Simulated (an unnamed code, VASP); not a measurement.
# ZrP2: VASP beside the unnamed code, part 2 of 2

Aim: how closely do two programs agree when they are given the same cell, functional and k mesh? The cell is taken from a series of runs on this material, whose earlier steps may have relaxed, scaled, displaced or heated it; both programs get it as it stands.

VASP 6.6.1 and the unnamed code.

So far: Set-up; the unnamed code: relaxation of cell and atoms, PBE.

### 3. VASP: relaxation of cell and atoms, PBE

Level of this step: PBE; plane waves and PAW (Zr_sv, P) (VASP).

The same cell, functional, mesh and smearing now go to VASP, with its own data sets.

Lines of VASP's logs that name or quote its potential files are left out.

Input file INCAR:

```
SYSTEM = ZrP2
PREC = Accurate
ENCUT = 500
EDIFF = 1E-07
NELM = 120
ISMEAR = 0
SIGMA = 0.1
LREAL = .FALSE.
ALGO = Normal
GGA = PE
NBANDS = 56
LASPH = .TRUE.
LORBIT = 11
LWAVE = .FALSE.
LCHARG = .FALSE.
ISIF = 3
IBRION = 2
NSW = 80
EDIFFG = -0.005
GGA_COMPAT = .FALSE.
NELMIN = 4
KPAR = 2
```

Input file POSCAR:

```
ZrP2
1.0
    6.5050000000      0.0000000000      0.0000000000
    0.0000000000      3.5169000000      0.0000000000
    0.0000000000      0.0000000000      8.7570000000
Zr P
4 8
Direct
    0.2803800154      0.2500000000      0.1627700126
    0.2196199846      0.7500000000      0.6627700126
    0.7803800154      0.2500000000      0.3372299874
    0.7196199846      0.7500000000      0.8372299874
    0.9049000000      0.2500000000      0.6445999772
    0.5951000000      0.7500000000      0.1445999772
    0.4049000000      0.2500000000      0.8554000228
    0.0951000000      0.7500000000      0.3554000228
    0.8908000000      0.2500000000      0.0395999772
    0.6092000000      0.7500000000      0.5395999772
    0.3908000000      0.2500000000      0.4604000228
    0.1092000000      0.7500000000      0.9604000228
```

Input file KPOINTS:

```
Automatic mesh
0
Gamma
6 8 4
0 0 0
```

The projector-augmented-wave data sets are Zr_sv and P (PBE family, release 64).

Launch:

```
mpirun -np 2 vasp_std
```

Numbers of over 12 decimals in the logs are rounded to 6 here.

The program printed:

```text
[banner, memory and clock lines left out]
running    2 mpi-ranks, on    1 nodes
 distrk:  each k-point on    1 cores,    2 groups
 distr:  one band on    1 cores,    1 groups

 POSCAR found type information on POSCAR ZrP
 POSCAR found :  2 types and      12 ions
 LDA part: xc-table for (Slater+PW92), standard interpolation
 POSCAR, INCAR and KPOINTS ok, starting setup
 FFT: planning ... GRIDC
 FFT: planning ... GRID_SOFT
 FFT: planning ... GRID
 WAVECAR not read
 entering main loop
       N       E                     dE             d eps       ncg     rms          rms(c)
DAV:   1     0.662608285563E+03    0.66261E+03   -0.42339E+04  6720   0.145E+03
DAV:   2    -0.299931631460E+02   -0.69260E+03   -0.67315E+03  7872   0.375E+02
DAV:   3    -0.888067651262E+02   -0.58814E+02   -0.57983E+02  9888   0.878E+01
DAV:   4    -0.934107040223E+02   -0.46039E+01   -0.45879E+01 10448   0.212E+01
DAV:   5    -0.936219253734E+02   -0.21122E+00   -0.21116E+00  9216   0.421E+00    0.332E+01
DAV:   6    -0.891708270798E+02    0.44511E+01   -0.19518E+01  8088   0.142E+01    0.141E+01
DAV:   7    -0.891801195062E+02   -0.92924E-02   -0.17592E+00 10144   0.400E+00    0.553E+00
DAV:   8    -0.891734043511E+02    0.67152E-02   -0.11343E-01  8576   0.136E+00    0.695E-01
DAV:   9    -0.891731077530E+02    0.29660E-03   -0.12673E-02  9752   0.397E-01    0.356E-01
DAV:  10    -0.891734843283E+02   -0.37658E-03   -0.28117E-03  8664   0.275E-01    0.674E-02
DAV:  11    -0.891734756263E+02    0.87020E-05   -0.13075E-04  8696   0.543E-02    0.326E-02
DAV:  12    -0.891734758254E+02   -0.19905E-06   -0.33071E-05  8976   0.245E-02    0.671E-03
DAV:  13    -0.891734765259E+02   -0.70056E-06   -0.57546E-06  8192   0.887E-03    0.310E-03
DAV:  14    -0.891734759890E+02    0.53688E-06   -0.60894E-07  7536   0.340E-03    0.139E-03
DAV:  15    -0.891734759035E+02    0.85553E-07   -0.63746E-08  4824   0.112E-03
   1 F= -.89173476E+02 E0= -.89170354E+02  d E =-.891735E+02
[... from here on, the cycles between the ionic steps are left out ...]
   2 F= -.89175778E+02 E0= -.89172836E+02  d E =-.230186E-02
   3 F= -.89179696E+02 E0= -.89176677E+02  d E =-.622023E-02
   4 F= -.89181090E+02 E0= -.89178078E+02  d E =-.139412E-02
   5 F= -.89181512E+02 E0= -.89178498E+02  d E =-.181606E-02
   6 F= -.89181876E+02 E0= -.89178815E+02  d E =-.363849E-03
   7 F= -.89181893E+02 E0= -.89178818E+02  d E =-.380546E-03
   8 F= -.89181947E+02 E0= -.89178854E+02  d E =-.538144E-04
   9 F= -.89181968E+02 E0= -.89178870E+02  d E =-.754979E-04
 curvature:  -0.89 expect dE=-0.137E-04 dE for cont linesearch -0.161E-07
 trial: gam= 0.17219 g(F)=  0.122E-04 g(S)=  0.329E-05 ort = 0.129E-05 (trialstep = 0.121E+01)
 search vector abs. value=  0.186E-04
 bond charge predicted
       N       E                     dE             d eps       ncg     rms          rms(c)
DAV:   1    -0.891819864023E+02   -0.18245E-04   -0.37138E-03  6816   0.314E-01    0.428E-02
DAV:   2    -0.891819863898E+02    0.12470E-07   -0.14057E-04  8104   0.587E-02    0.169E-02
DAV:   3    -0.891819833958E+02    0.29939E-05   -0.12552E-05  9120   0.165E-02    0.498E-03
DAV:   4    -0.891819827751E+02    0.62072E-06   -0.22273E-06  9704   0.415E-03    0.219E-03
DAV:   5    -0.891819822221E+02    0.55298E-06   -0.31923E-07  6640   0.222E-03    0.178E-03
DAV:   6    -0.891819815633E+02    0.65883E-06   -0.18561E-07  5408   0.113E-03    0.469E-04
DAV:   7    -0.891819814385E+02    0.12484E-06   -0.34934E-08  4272   0.794E-04    0.207E-04
DAV:   8    -0.891819813754E+02    0.63130E-07   -0.18379E-08  4104   0.479E-04
  10 F= -.89181981E+02 E0= -.89178897E+02  d E =-.131404E-04
 trial-energy change:   -0.000013  1 .order   -0.000013   -0.000019   -0.000006
 step:   1.6322(harm=  1.7914)  dis= 0.00054  next Energy=   -89.181982 (dE=-0.142E-04)
 reached required accuracy - stopping structural energy minimisation
```

From OUTCAR (step 3):

```text
ion  position               nearest neighbor table
   1  0.280  0.250  0.163-   6 2.70   6 2.70  11 2.70   8 2.72   8 2.72  12 2.73  12 2.73   9 2.75
                             7 2.81   3 3.59   3 3.59
   2  0.220  0.750  0.663-   5 2.70   5 2.70  12 2.70   7 2.72   7 2.72  11 2.73  11 2.73  10 2.75
                             8 2.81   4 3.59   4 3.59
   3  0.780  0.250  0.337-   8 2.70   8 2.70   9 2.70   6 2.72   6 2.72  10 2.73  10 2.73  11 2.75
                             5 2.81   1 3.59   1 3.59
   4  0.720  0.750  0.837-   7 2.70   7 2.70  10 2.70   5 2.72   5 2.72   9 2.73   9 2.73  12 2.75
                             6 2.81   2 3.59   2 3.59
   5  0.905  0.250  0.645-   2 2.70   2 2.70   4 2.72   4 2.72  10 2.76  10 2.76   3 2.81
   6  0.595  0.750  0.145-   1 2.70   1 2.70   3 2.72   3 2.72   9 2.76   9 2.76   4 2.81
   7  0.405  0.250  0.855-   4 2.70   4 2.70   2 2.72   2 2.72  12 2.76  12 2.76   1 2.81
   8  0.095  0.750  0.355-   3 2.70   3 2.70   1 2.72   1 2.72  11 2.76  11 2.76   2 2.81
   9  0.891  0.250  0.040-  12 2.36  12 2.36   3 2.70   4 2.73   4 2.73   1 2.75   6 2.76   6 2.76

  LATTYP: Found a simple orthorhombic cell.
 ALAT       =     3.5169000000
 B/A-ratio  =     1.8496403082
 C/A-ratio  =     2.4899769684

 Subroutine GETGRP returns: Found  8 space group operations
 (whereof  2 operations were pure point group operations)

The static configuration has the point symmetry S_2 .
 The point group associated with its full space group is D_2h.

 Found     60 irreducible k-points:

   k-points           NKPTS =     60   k-points in BZ     NKDIM =     60   number of bands    NBANDS=     56

   dimension x,y,z NGX =    48 NGY =   28 NGZ =   64
   dimension x,y,z NGXF=    96 NGYF=   56 NGZF=  128

   ENCUT  =  500.0 eV  36.75 Ry    6.06 a.u.  11.86  6.41 15.97*2*pi/ulx,y,z

   NELECT =      88.0000    total number of electrons

 k-points in reciprocal lattice and weights: Automatic mesh
   0.00000000  0.00000000  0.00000000       0.005
   0.16666667  0.00000000  0.00000000       0.010
   0.33333333  0.00000000  0.00000000       0.010
   0.50000000  0.00000000  0.00000000       0.005
   0.00000000  0.12500000  0.00000000       0.010
   0.16666667  0.12500000  0.00000000       0.021
   0.33333333  0.12500000  0.00000000       0.021
   0.50000000  0.12500000  0.00000000       0.010
   0.00000000  0.25000000  0.00000000       0.010
[...]
0.33333333  0.50000000  0.50000000       0.010
   0.50000000  0.50000000  0.50000000       0.005

 average (electrostatic) potential at core
       1 -74.2501       2 -74.2501       3 -74.2501       4 -74.2501       5 -78.6888
       6 -78.6888       7 -78.6888       8 -78.6888       9 -79.6394      10 -79.6394
      11 -79.6394      12 -79.6394

 E-fermi :   9.8334

 k-point     1 :       0.0000    0.0000    0.0000
  band No.  band energies     occupation
    ...
     41       7.9635      2.00000
     42       8.7992      2.00000
     43       8.9518      2.00000
     44       9.5855      1.99954
     45       9.7925      1.43657
     46      10.5739      0.00000
     47      10.6682      0.00000
     48      10.7231      0.00000
     49      10.7910      0.00000
     50      10.9582      0.00000
    ...

 k-point     2 :       0.1667    0.0000    0.0000
  band No.  band energies     occupation
    ...
     40       8.1401      2.00000
     41       8.3930      2.00000
     42       8.8691      2.00000
     43       8.8862      2.00000
     44       9.6339      1.99522
     45      10.2907      0.00000
     46      10.4301      0.00000
     47      10.6122      0.00000
     48      10.7680      0.00000
     49      10.7698      0.00000
    ...

 k-point     3 :       0.3333    0.0000    0.0000
  band No.  band energies     occupation
    ...
     39       8.3161      2.00000
     40       8.5895      2.00000
     41       8.7599      2.00000
     42       9.0423      2.00000
     43       9.0613      2.00000
     44      10.0443      0.00286
     45      10.1260      0.00004
     46      10.4600      0.00000
     47      10.4796      0.00000
     48      10.6853      0.00000
    ...

  Total        0.0000518     -0.0113733     -0.0245099     -0.0000000      0.0000000      0.0000000
  in kB        0.0004119     -0.0903916     -0.1947974     -0.0000000      0.0000000      0.0000000
  external PRESSURE =      -0.0949257 kB  Pullay stress =       0.0000000 kB

  energy-cutoff  :      500.00
  volume of cell :      201.59
      direct lattice vectors                 reciprocal lattice vectors
     6.500541487 -0.000000000  0.000000000     0.153833339 -0.000000000  0.000000000
     0.000000000  3.522378562  0.000000000     0.000000000  0.283899071  0.000000000
     0.000000000  0.000000000  8.804087684     0.000000000  0.000000000  0.113583603

 POSITION                                       TOTAL-FORCE (eV/Angst)
 -----------------------------------------------------------------------------------
      1.81622      0.88059      1.43495        -0.000863      0.000000      0.003649
      1.43406      2.64178      5.83700         0.000863     -0.000000      0.003649
      5.06649      0.88059      2.96709        -0.000863      0.000000     -0.003649
      4.68433      2.64178      7.36914         0.000863     -0.000000     -0.003649
      5.87261      0.88059      5.66890        -0.000063      0.000000     -0.001391
      3.87821      2.64178      1.26686         0.000063     -0.000000     -0.001391
      2.62234      0.88059      7.53723        -0.000063      0.000000      0.001391
      0.62793      2.64178      3.13519         0.000063     -0.000000      0.001391
      5.78555      0.88059      0.34911         0.002563     -0.000000     -0.001279
      3.96526      2.64178      4.75116        -0.002563      0.000000     -0.001279
      2.53528      0.88059      4.05293         0.002563     -0.000000      0.001279
      0.71499      2.64178      8.45497        -0.002563      0.000000      0.001279
 -----------------------------------------------------------------------------------
    total drift:                                0.000000     -0.000000      0.000000

  FREE ENERGIE OF THE ION-ELECTRON SYSTEM (eV)
  ---------------------------------------------------
  free  energy   TOTEN  =       -89.1819813754 eV

  energy  without entropy=      -89.1758130188  energy(sigma->0) =      -89.17889720

 reached required accuracy - stopping structural energy minimisation

 total charge
# of ion       s       p       d       tot
------------------------------------------
    1        2.154   5.994   1.656   9.805
    2        2.154   5.994   1.656   9.805
    3        2.154   5.994   1.656   9.805
    4        2.154   5.994   1.656   9.805
    5        1.036   1.469   0.000   2.505
    6        1.036   1.469   0.000   2.505
    7        1.036   1.469   0.000   2.505
    8        1.036   1.469   0.000   2.505
    9        1.068   1.394   0.000   2.461
   10        1.068   1.394   0.000   2.461
   11        1.068   1.394   0.000   2.461
   12        1.068   1.394   0.000   2.461
--------------------------------------------------
tot         17.033  35.428   6.623  59.085

[... 3 further parts left out ...]
```

The run keeps the 8 symmetry operations of its start, so it cannot find a distortion of lower symmetry.

### 4. Comparison

Known differences besides the potentials themselves: the cutoff is 420 eV in the unnamed code and 500 eV in VASP; the unnamed code adds a Pulay correction to the stress that steers its cell, VASP none. Total energies have different zeros and are not compared.

Compared:

```
                                         quantity  unnamed   VASP  difference
                                      volume (Å³)  201.62  201.59     +0.01 %
edge a after relaxation, in the typed setting (Å)   6.501   6.500     +0.00 %
edge b after relaxation, in the typed setting (Å)   3.523   3.522     +0.02 %
edge c after relaxation, in the typed setting (Å)   8.803   8.804     -0.01 %
```

### 5. Outcome

```yaml
difference_in_edge_b_after_relaxation_in_the_typed_setting_relaxation_of_cell_and_atoms_pbe: 0.023 %
```

The difference in edge b after relaxation, in the typed setting is 0.023 % (relaxation of cell and atoms, PBE), within the 1.2 % picked in this series as the mark of a large difference, as far as the stopping tolerances let one tell. Such differences can come from data sets, numerical settings and the points named under the comparisons, not from the functional's error against experiment.

[Lines on the potential files, build, host, timing and source positions are cut from VASP's logs without a mark.]

[Logs are printed without paths, hosts, clocks, repeated set-up lines and the standing remarks that a program may print on its own settings, such as how far it seeks lower states.]

[Hosts, paths, dates, database ids (printed as entryN), source tags and the programs' standing remarks are cut or masked in the printed files.]

[VASP runs that did not converge can be left out without a line of their own.]
